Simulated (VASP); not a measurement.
# A VASP study of ZrSi2W (PBEsol + D3): structure first, properties next, part 3 of 6

Wanted: the relaxed cell of ZrSi2W and its properties. The cell is invented: it takes the structure of a Materials Project entry for ZrWC2 (space group 166 there), with some of its atoms replaced by other elements, volume scaled by an estimate. It may not be a known or stable phase.

VASP 6.6.1, plane waves and PAW; the level of theory is named at each step.

So far. Step 3 (Relaxing cell and atoms (PBEsol + D3)): It ends with a largest force of 0.001 eV/Å and a pressure of -0.05 GPa. Step 4 (Density, ELF and potential (PBEsol + D3)): In this run the pressure is -0.04 GPa, small enough to go on.

## 5. Bands along the symmetry lines (PBEsol + D3)

Level of this step: PBEsol with D3; plane waves and PAW (W, Zr_sv, Si); invented cell (VASP).

The mesh alone shows little of the dispersion and can miss band extrema, so KPOINTS_OPT adds a path through the symmetry points after the self-consistent cycle.

File INCAR:

```
SYSTEM = ZrSi2W
PREC = Accurate
ENCUT = 400
EDIFF = 1E-06
NELM = 100
ISMEAR = -1
SIGMA = 0.05
LREAL = .FALSE.
ALGO = Normal
GGA = PS
IVDW = 11
NBANDS = 27
LORBIT = 11
LWAVE = .FALSE.
LCHARG = .FALSE.
KPAR = 2
```

File POSCAR:

```
ZrSi2W
1.0
    1.8182591658      1.0497722301      5.8541889799
   -1.8182591658      1.0497722301      5.8541889799
    0.0000000000     -2.0995455714      5.8541889878
W Zr Si
1 1 2
Direct
    0.5000000000      0.5000000000      0.5000000000
    0.0000000000      0.0000000000      0.0000000000
    0.2421426577      0.2421426577      0.2421426578
    0.7578573423      0.7578573423      0.7578573422
```

File KPOINTS:

```
Automatic mesh
0
Gamma
7 7 7
0 0 0
```

File KPOINTS_OPT:

```
Line mode
16
Line-mode
Reciprocal
  0.00000000   0.00000000   0.00000000 GAMMA
  0.50000000   0.00000000   0.00000000 L

  0.50000000   0.00000000   0.00000000 L
  0.50000000   0.18810375  -0.18810375 B1

  0.81189625   0.50000000   0.18810375 B
  0.50000000   0.50000000   0.50000000 Z

  0.50000000   0.50000000   0.50000000 Z
  0.00000000   0.00000000   0.00000000 GAMMA

  0.00000000   0.00000000   0.00000000 GAMMA
  0.34405187   0.00000000  -0.34405187 X

  0.65594813   0.34405187   0.00000000 Q
  0.50000000   0.50000000   0.00000000 F

  0.50000000   0.50000000   0.00000000 F
  0.65594813   0.65594813   0.18810375 P1

  0.65594813   0.65594813   0.18810375 P1
  0.50000000   0.50000000   0.50000000 Z

  0.50000000   0.00000000   0.00000000 L
  0.81189625   0.34405187   0.34405187 P
```

The projector-augmented-wave data sets are W, Zr_sv and Si (PBE family, release 64).

On the command line:

```bash
mpirun -np 2 vasp_std
```

What it wrote:

```text
[... set-up lines as in an earlier step ...]
 entering main loop
       N       E                     dE             d eps       ncg     rms          rms(c)
DAV:   1     0.106010058058E+03    0.10601E+03   -0.10417E+04  2376   0.734E+02
DAV:   2    -0.311018098976E+02   -0.13711E+03   -0.13081E+03  2837   0.209E+02
DAV:   3    -0.373033302800E+02   -0.62015E+01   -0.60955E+01  3658   0.371E+01
DAV:   4    -0.374397222934E+02   -0.13639E+00   -0.13612E+00  3175   0.505E+00
DAV:   5    -0.374420418031E+02   -0.23195E-02   -0.23191E-02  3265   0.605E-01    0.281E+01
DAV:   6    -0.352822377498E+02    0.21598E+01   -0.57698E+00  3100   0.104E+01    0.920E+00
DAV:   7    -0.353402181169E+02   -0.57980E-01   -0.29727E+00  3292   0.637E+00    0.672E+00
DAV:   8    -0.350766727120E+02    0.26355E+00   -0.11557E+00  3161   0.357E+00    0.281E+00
DAV:   9    -0.350716598596E+02    0.50129E-02   -0.45849E-02  2688   0.113E+00    0.492E-01
DAV:  10    -0.350710861787E+02    0.57368E-03   -0.20620E-03  2963   0.204E-01    0.264E-01
DAV:  11    -0.350710891669E+02   -0.29882E-05   -0.14989E-04  2995   0.606E-02    0.283E-02
DAV:  12    -0.350710844039E+02    0.47629E-05   -0.17007E-05  2837   0.169E-02    0.101E-02
DAV:  13    -0.350710833230E+02    0.10809E-05   -0.76775E-07  1793   0.453E-03    0.341E-03
DAV:  14    -0.350710832173E+02    0.10571E-06   -0.13149E-07  1464   0.195E-03
   1 F= -.36206394E+02 E0= -.36199156E+02  d E =-.144768E-01
 Start KPOINTS_OPT (optional k-point list driver)
k-point batch [1-44\144]
       N       E                     dE             ncg
DAV:   1     0.184638547585E+04   -0.25221E+05     2376
DAV:   2    -0.417113104114E+04   -0.60175E+04     2866
DAV:   3    -0.442926688114E+04   -0.25814E+03     3663
DAV:   4    -0.443417907078E+04   -0.49122E+01     3151
DAV:   5    -0.443427101172E+04   -0.91941E-01     3267
DAV:   6    -0.443427314972E+04   -0.21380E-02     3226
DAV:   7    -0.443427320728E+04   -0.57558E-04     2869
DAV:   8    -0.443427321048E+04   -0.31999E-05     2218
DAV:   9    -0.443427321058E+04   -0.10867E-06     1823
[...]
k-point batch [133-144\144]
       N       E                     dE             ncg
DAV:   1     0.205064283496E+05   -0.90974E+04      656
DAV:   2     0.189317735525E+05   -0.15747E+04      782
DAV:   3     0.188661098712E+05   -0.65664E+02      997
DAV:   4     0.188646522057E+05   -0.14577E+01      837
DAV:   5     0.188646171069E+05   -0.35099E-01      852
DAV:   6     0.188646156866E+05   -0.14203E-02      877
DAV:   7     0.188646156509E+05   -0.35728E-04      838
DAV:   8     0.188646156507E+05   -0.19315E-06      602
```

The job ended after 4.8 min (2 MPI ranks of AMD EPYC 7R43, shared host; peak memory 0.53 GiB; 9.5 min of CPU time).

OUTCAR, selected parts (step 5):

```text
   k-points           NKPTS =     44   k-points in BZ     NKDIM =     44   number of bands    NBANDS=     27

   NELECT =      26.0000    total number of electrons

 E-fermi :   9.0088

 k-point     1 :       0.0000    0.0000    0.0000
  band No.  band energies     occupation
    ...
     10       7.5795      2.00000
     11       7.5795      2.00000
     12       7.9337      2.00000
     13       8.7923      1.97401
     14       8.7923      1.97401
     15      11.0302      0.00000
     16      11.0302      0.00000
     17      11.4566      0.00000
     18      11.4566      0.00000
     19      11.7338      0.00000
    ...

 Edisp (eV)   -1.13531

  Total      -0.02019    -0.02019    -0.02066     0.00000     0.00000     0.00000
  in kB      -0.48251    -0.48251    -0.49372     0.00000     0.00000     0.00000
  external pressure =       -0.49 kB  Pullay stress =        0.00 kB

 POSITION                                       TOTAL-FORCE (eV/Angst)
 -----------------------------------------------------------------------------------
      0.00000     -0.00000      8.78128         0.000000      0.000000     -0.000000
      0.00000      0.00000      0.00000        -0.000000      0.000000      0.000000
      0.00000     -0.00000      4.25265        -0.000000     -0.000000      0.001258
      0.00000     -0.00000     13.30992        -0.000000      0.000000     -0.001258
 -----------------------------------------------------------------------------------
    total drift:                               -0.000000     -0.000000     -0.000000

  FREE ENERGIE OF THE ION-ELECTRON SYSTEM (eV)
  ---------------------------------------------------
  free  energy   TOTEN  =       -36.2063939267 eV

  energy  without entropy=      -36.1919170809  energy(sigma->0) =      -36.19915550

[... 8 parts as in an earlier step ...]

[... 8 further parts left out ...]
```

Spin-orbit coupling is off here; with elements this heavy it splits and shifts levels by tenths of an eV or more.

Numbers from this step:

| Quantity | Value |
| --- | --- |
| SCF cycles | 14 |
| bands | 27 |
| pressure | -0.04862 GPa |

Electronic bands along the path, in eV, zero at the Fermi level; # counts the bands kept:

```csv
point,#6,#7,#8,#9,#10,#11,#12,#13
Γ,-1.43,-1.43,-1.08,-0.22,-0.22,2.02,2.02,2.45
0.53 of the way,-3.07,-2.23,-1.87,-0.58,0.22,0.94,1.71,2.57
L,-3.25,-2.83,-1.88,-0.08,0.61,0.62,0.84,3.02
0.47 of the way,-3.18,-2.86,-2.47,0.26,0.72,0.91,1.51,3.07
B1,-3.10,-2.46,-2.39,-0.57,0.92,1.07,2.21,2.37
jump to B,-3.10,-2.46,-2.39,-0.57,0.92,1.07,2.21,2.37
0.47 of the way,-2.95,-2.76,-1.54,-0.83,0.29,1.13,1.44,2.51
Z,-2.56,-1.42,-1.42,-0.89,-0.89,0.84,0.84,1.67
0.47 of the way,-1.67,-1.25,-1.25,-0.86,-0.86,1.37,1.37,1.99
Γ,-1.43,-1.43,-1.08,-0.22,-0.22,2.02,2.02,2.45
0.53 of the way,-3.00,-2.78,-2.27,-0.42,0.48,1.63,1.67,2.36
X,-3.10,-2.60,-2.33,-0.56,0.93,1.18,2.20,2.40
jump to Q,-3.10,-2.60,-2.33,-0.56,0.93,1.18,2.20,2.40
0.47 of the way,-3.19,-2.74,-1.36,-0.77,0.89,0.93,2.16,2.73
F,-3.38,-2.78,-0.18,0.17,0.28,0.77,1.41,2.03
0.47 of the way,-3.37,-2.79,-0.31,0.10,0.30,0.79,1.51,1.99
P1,-3.30,-2.85,-0.62,-0.05,0.34,0.83,1.79,1.82
0.53 of the way,-2.97,-2.44,-1.67,-0.71,0.06,0.88,1.26,2.93
Z,-2.56,-1.42,-1.42,-0.89,-0.89,0.84,0.84,1.67
jump to L,-3.25,-2.83,-1.88,-0.08,0.61,0.62,0.84,3.02
0.47 of the way,-3.10,-3.03,-1.49,-0.20,0.55,0.83,1.05,2.74
P,-3.30,-2.85,-0.62,-0.05,0.34,0.83,1.79,1.82
```

Of the projections kept (W, Zr, Si), the largest for each band there; the rest of the weight can lie on other orbitals:

```csv
point,#6,#7,#8,#9,#10,#11,#12,#13
Γ,W 0.80,W 0.80,W 0.62,Zr 0.67,Zr 0.67,Zr 0.71,Zr 0.71,Si 0.85
L,Zr 0.54,W 0.77,Zr 0.52,W 0.74,W 1.00,Zr 0.75,W 0.98,Zr 0.98
B1,Zr 0.37,W 0.49,W 0.39,W 0.87,W 0.62,W 0.81,Zr 0.77,Zr 0.51
B,Zr 0.37,W 0.49,W 0.39,W 0.87,W 0.62,W 0.81,Zr 0.77,Zr 0.51
Z,Zr 0.61,Zr 0.73,Zr 0.73,W 0.99,W 0.99,Zr 0.97,Zr 0.97,W 0.62
Γ,W 0.80,W 0.80,W 0.62,Zr 0.67,Zr 0.67,Zr 0.71,Zr 0.71,Si 0.85
```

There is no gap at this level.

## 6. Total and projected DOS (PBEsol + D3)

Here the states are counted by energy and projected on the atoms. The mesh is finer than in the run before.

INCAR: that of step 5 with these lines changed.

```diff
@@ -5,3 +5,3 @@
 NELM = 100
-ISMEAR = -1
+ISMEAR = -5
 SIGMA = 0.05
@@ -16 +16,2 @@
 KPAR = 2
+NEDOS = 2001
```

POSCAR is that of step 5.

File KPOINTS:

```
Automatic mesh
0
Gamma
11 11 11
0 0 0
```

On the command line:

```bash
mpirun -np 2 vasp_std
```

What it wrote:

```text
[... set-up lines as in an earlier step ...]
 entering main loop
       N       E                     dE             d eps       ncg     rms          rms(c)
DAV:   1     0.102584414456E+03    0.10258E+03   -0.10362E+04  7884   0.731E+02
DAV:   2    -0.314230471903E+02   -0.13401E+03   -0.12835E+03  9466   0.209E+02
DAV:   3    -0.373176807675E+02   -0.58946E+01   -0.57905E+01 12322   0.360E+01
DAV:   4    -0.374357984775E+02   -0.11812E+00   -0.11782E+00 10505   0.457E+00
DAV:   5    -0.374376772353E+02   -0.18788E-02   -0.18778E-02 10843   0.541E-01    0.281E+01
DAV:   6    -0.352579463645E+02    0.21797E+01   -0.57180E+00 10196   0.104E+01    0.917E+00
DAV:   7    -0.353305216846E+02   -0.72575E-01   -0.30263E+00 11002   0.640E+00    0.674E+00
DAV:   8    -0.350629346880E+02    0.26759E+00   -0.11204E+00 10495   0.356E+00    0.284E+00
DAV:   9    -0.350571526092E+02    0.57821E-02   -0.46020E-02  9063   0.112E+00    0.467E-01
DAV:  10    -0.350566322500E+02    0.52036E-03   -0.13870E-03  9827   0.180E-01    0.278E-01
DAV:  11    -0.350566276251E+02    0.46249E-05   -0.15186E-04 10933   0.533E-02    0.154E-02
DAV:  12    -0.350566009137E+02    0.26711E-04   -0.10435E-05  9610   0.157E-02    0.995E-03
DAV:  13    -0.350565986644E+02    0.22494E-05   -0.10305E-06  5519   0.533E-03    0.341E-03
DAV:  14    -0.350565989314E+02   -0.26708E-06   -0.18916E-07  4926   0.249E-03
   1 F= -.36191910E+02 E0= -.36191910E+02  d E =0.000000E+00
 -----------------------------------------------------------------------------
|                                                                             |
|           W    W    AA    RRRRR   N    N  II  N    N   GGGG   !!!           |
|           W    W   A  A   R    R  NN   N  II  NN   N  G    G  !!!           |
|           W    W  A    A  R    R  N N  N  II  N N  N  G       !!!           |
|           W WW W  AAAAAA  RRRRR   N  N N  II  N  N N  G  GGG   !            |
|           WW  WW  A    A  R   R   N   NN  II  N   NN  G    G                |
|           W    W  A    A  R    R  N    N  II  N    N   GGGG   !!!           |
|                                                                             |
|     Tetrahedron method does not include variations of the Fermi             |
|     occupations, so forces and stress will be inaccurate. We suggest        |
|     using a different smearing scheme ISMEAR = 1 or 2 for metals in         |
|     relaxations.                                                            |
|                                                                             |
 -----------------------------------------------------------------------------
```

Run time: 4.2 min. Hardware: 2 MPI ranks; peak memory 0.68 GiB.

Parts of OUTCAR (step 6):

```text
   k-points           NKPTS =    146   k-points in BZ     NKDIM =    146   number of bands    NBANDS=     27

   NELECT =      26.0000    total number of electrons

 E-fermi :   9.0209

 k-point     1 :       0.0000    0.0000    0.0000
  band No.  band energies     occupation
    ...
     10       7.5797      2.00000
     11       7.5797      2.00000
     12       7.9315      2.00000
     13       8.7911      2.00000
     14       8.7911      2.00000
     15      11.0296      0.00000
     16      11.0296      0.00000
     17      11.4564      0.00000
     18      11.4564      0.00000
     19      11.7337      0.00000
    ...

 Edisp (eV)   -1.13531

  Total      -0.00167    -0.00167    -0.12931     0.00000     0.00000     0.00000
  in kB      -0.03999    -0.03999    -3.09004     0.00000     0.00000     0.00000
  external pressure =       -1.06 kB  Pullay stress =        0.00 kB

 POSITION                                       TOTAL-FORCE (eV/Angst)
 -----------------------------------------------------------------------------------
      0.00000     -0.00000      8.78128        -0.000000     -0.000000      0.000000
      0.00000      0.00000      0.00000         0.000000     -0.000000      0.000000
      0.00000     -0.00000      4.25265        -0.000000      0.000000     -0.016993
      0.00000     -0.00000     13.30992        -0.000000     -0.000000      0.016993
 -----------------------------------------------------------------------------------
    total drift:                               -0.000000     -0.000000     -0.000000

  FREE ENERGIE OF THE ION-ELECTRON SYSTEM (eV)
  ---------------------------------------------------
  free  energy   TOTEN  =       -36.1919096408 eV

  energy  without entropy=      -36.1919096408  energy(sigma->0) =      -36.19190964

[... 6 parts as in an earlier step ...]

[... 10 further parts left out ...]
```

With tetrahedra the forces and stress of a metal are not exact derivatives of the energy.

Numbers from this step:

| Quantity | Value |
| --- | --- |
| irreducible k-points | 146 |
| free energy (TOTEN) | -36.19 eV |
| Fermi energy | 9.021 eV |
| pressure | -0.1057 GPa |
| DOS at the Fermi level | 1.953 states/eV/cell |

The density of states has structure finer than the step of the table below, so its rows give means over 0.5 eV, whole bins alone (the curve runs from -12.0 to 5.28 eV). Peaks (eV: height): total -3.15: 10.9, 0.88: 5.95, 2.39: 5.25, 3.40: 4.91; W d -3.56: 1.47, -3.15: 2.75, -2.88: 1.56, 0.68: 2.84; Zr d -3.15: 1.28, 1.92: 1.66, 2.39: 1.66, 3.40: 2.29; Si p -4.06: 0.667, -3.15: 1.62, -2.88: 0.716, 3.67: 0.643; Si s -7.86: 1.72.

States under -12.0 eV and over 5.3 eV are left out. The density of states by energy, zero at the Fermi level; means over each step; values in states/eV/cell:

```csv
energy (eV),total,W d,Zr d,Si p,Si s
-11.5,0.00395,1.5e-5,4.0e-6,8.6e-6,0.00112
-11.0,0.219,9.5e-4,2.5e-4,0.00200,0.0628
-10.5,0.441,0.00293,0.00117,0.00630,0.126
-10.0,0.497,0.00502,0.00323,0.00859,0.146
-9.5,0.567,0.0119,0.00706,0.0106,0.173
-9.0,0.848,0.0418,0.0174,0.0141,0.274
-8.5,1.58,0.158,0.0442,0.0182,0.554
-8.0,3.17,0.383,0.113,0.0164,1.23
-7.5,0.686,0.0577,0.0154,0.00400,0.273
-7.0,0.00342,7.6e-5,6.0e-6,6.0e-6,0.00140
-6.5,0.00503,6.8e-4,2.0e-4,6.9e-4,2.1e-4
-6.0,0.343,0.0510,0.0144,0.0479,0.0131
-5.5,1.04,0.176,0.0449,0.148,0.0352
-5.0,1.74,0.363,0.0769,0.254,0.0577
-4.5,1.84,0.395,0.111,0.282,0.0481
-4.0,3.30,0.786,0.217,0.501,0.0577
-3.5,3.50,1.26,0.248,0.481,0.0233
-3.0,5.14,1.61,0.627,0.785,0.0160
-2.5,3.08,0.824,0.567,0.445,0.0180
-2.0,1.99,0.460,0.425,0.292,0.00956
-1.5,1.76,0.467,0.370,0.235,0.00581
-1.0,1.18,0.417,0.217,0.110,0.00363
-0.5,2.13,0.822,0.289,0.192,0.0117
0.0,1.97,0.770,0.315,0.161,0.00815
0.5,3.28,1.55,0.662,0.134,0.0126
1.0,3.78,1.58,0.809,0.201,0.0204
1.5,1.82,0.498,0.656,0.0873,0.0206
2.0,3.37,0.859,1.32,0.142,0.0510
2.5,3.67,0.816,1.22,0.249,0.0839
3.0,2.61,0.464,0.912,0.238,0.0534
3.5,4.07,0.557,1.64,0.469,0.0395
4.0,2.32,0.295,0.684,0.281,0.0478
4.5,2.16,0.293,0.498,0.299,0.0493
5.0,1.83,0.309,0.321,0.172,0.0711
```

The finer mesh and the other smearing move the Fermi level by +0.01 eV from the 7×7×7 run, a small shift, which tests the Fermi level alone. Of the states within 0.3 eV of the Fermi level, the largest shares in the PAW spheres are W d 39 %, Zr d 16 % and Si p 8 %. The rest lies in smaller channels or between the spheres.

[end of part 3 of 6]

[Lines on the potential files, build, host, timing and source positions are cut from VASP's logs without a mark.]

[Logs are printed without paths, hosts, clocks, repeated set-up lines and the standing remarks that a program may print on its own settings, such as how far it seeks lower states.]

[Hosts, paths, dates, database ids (printed as entryN), source tags and the programs' standing remarks are cut or masked in the printed files.]

[A measured line is paired with the nearest computed mode of its activity, which favours agreement.]

[In band tables of VASP the shares of atoms and orbitals are scaled to a sum of 1 inside the atoms' spheres.]
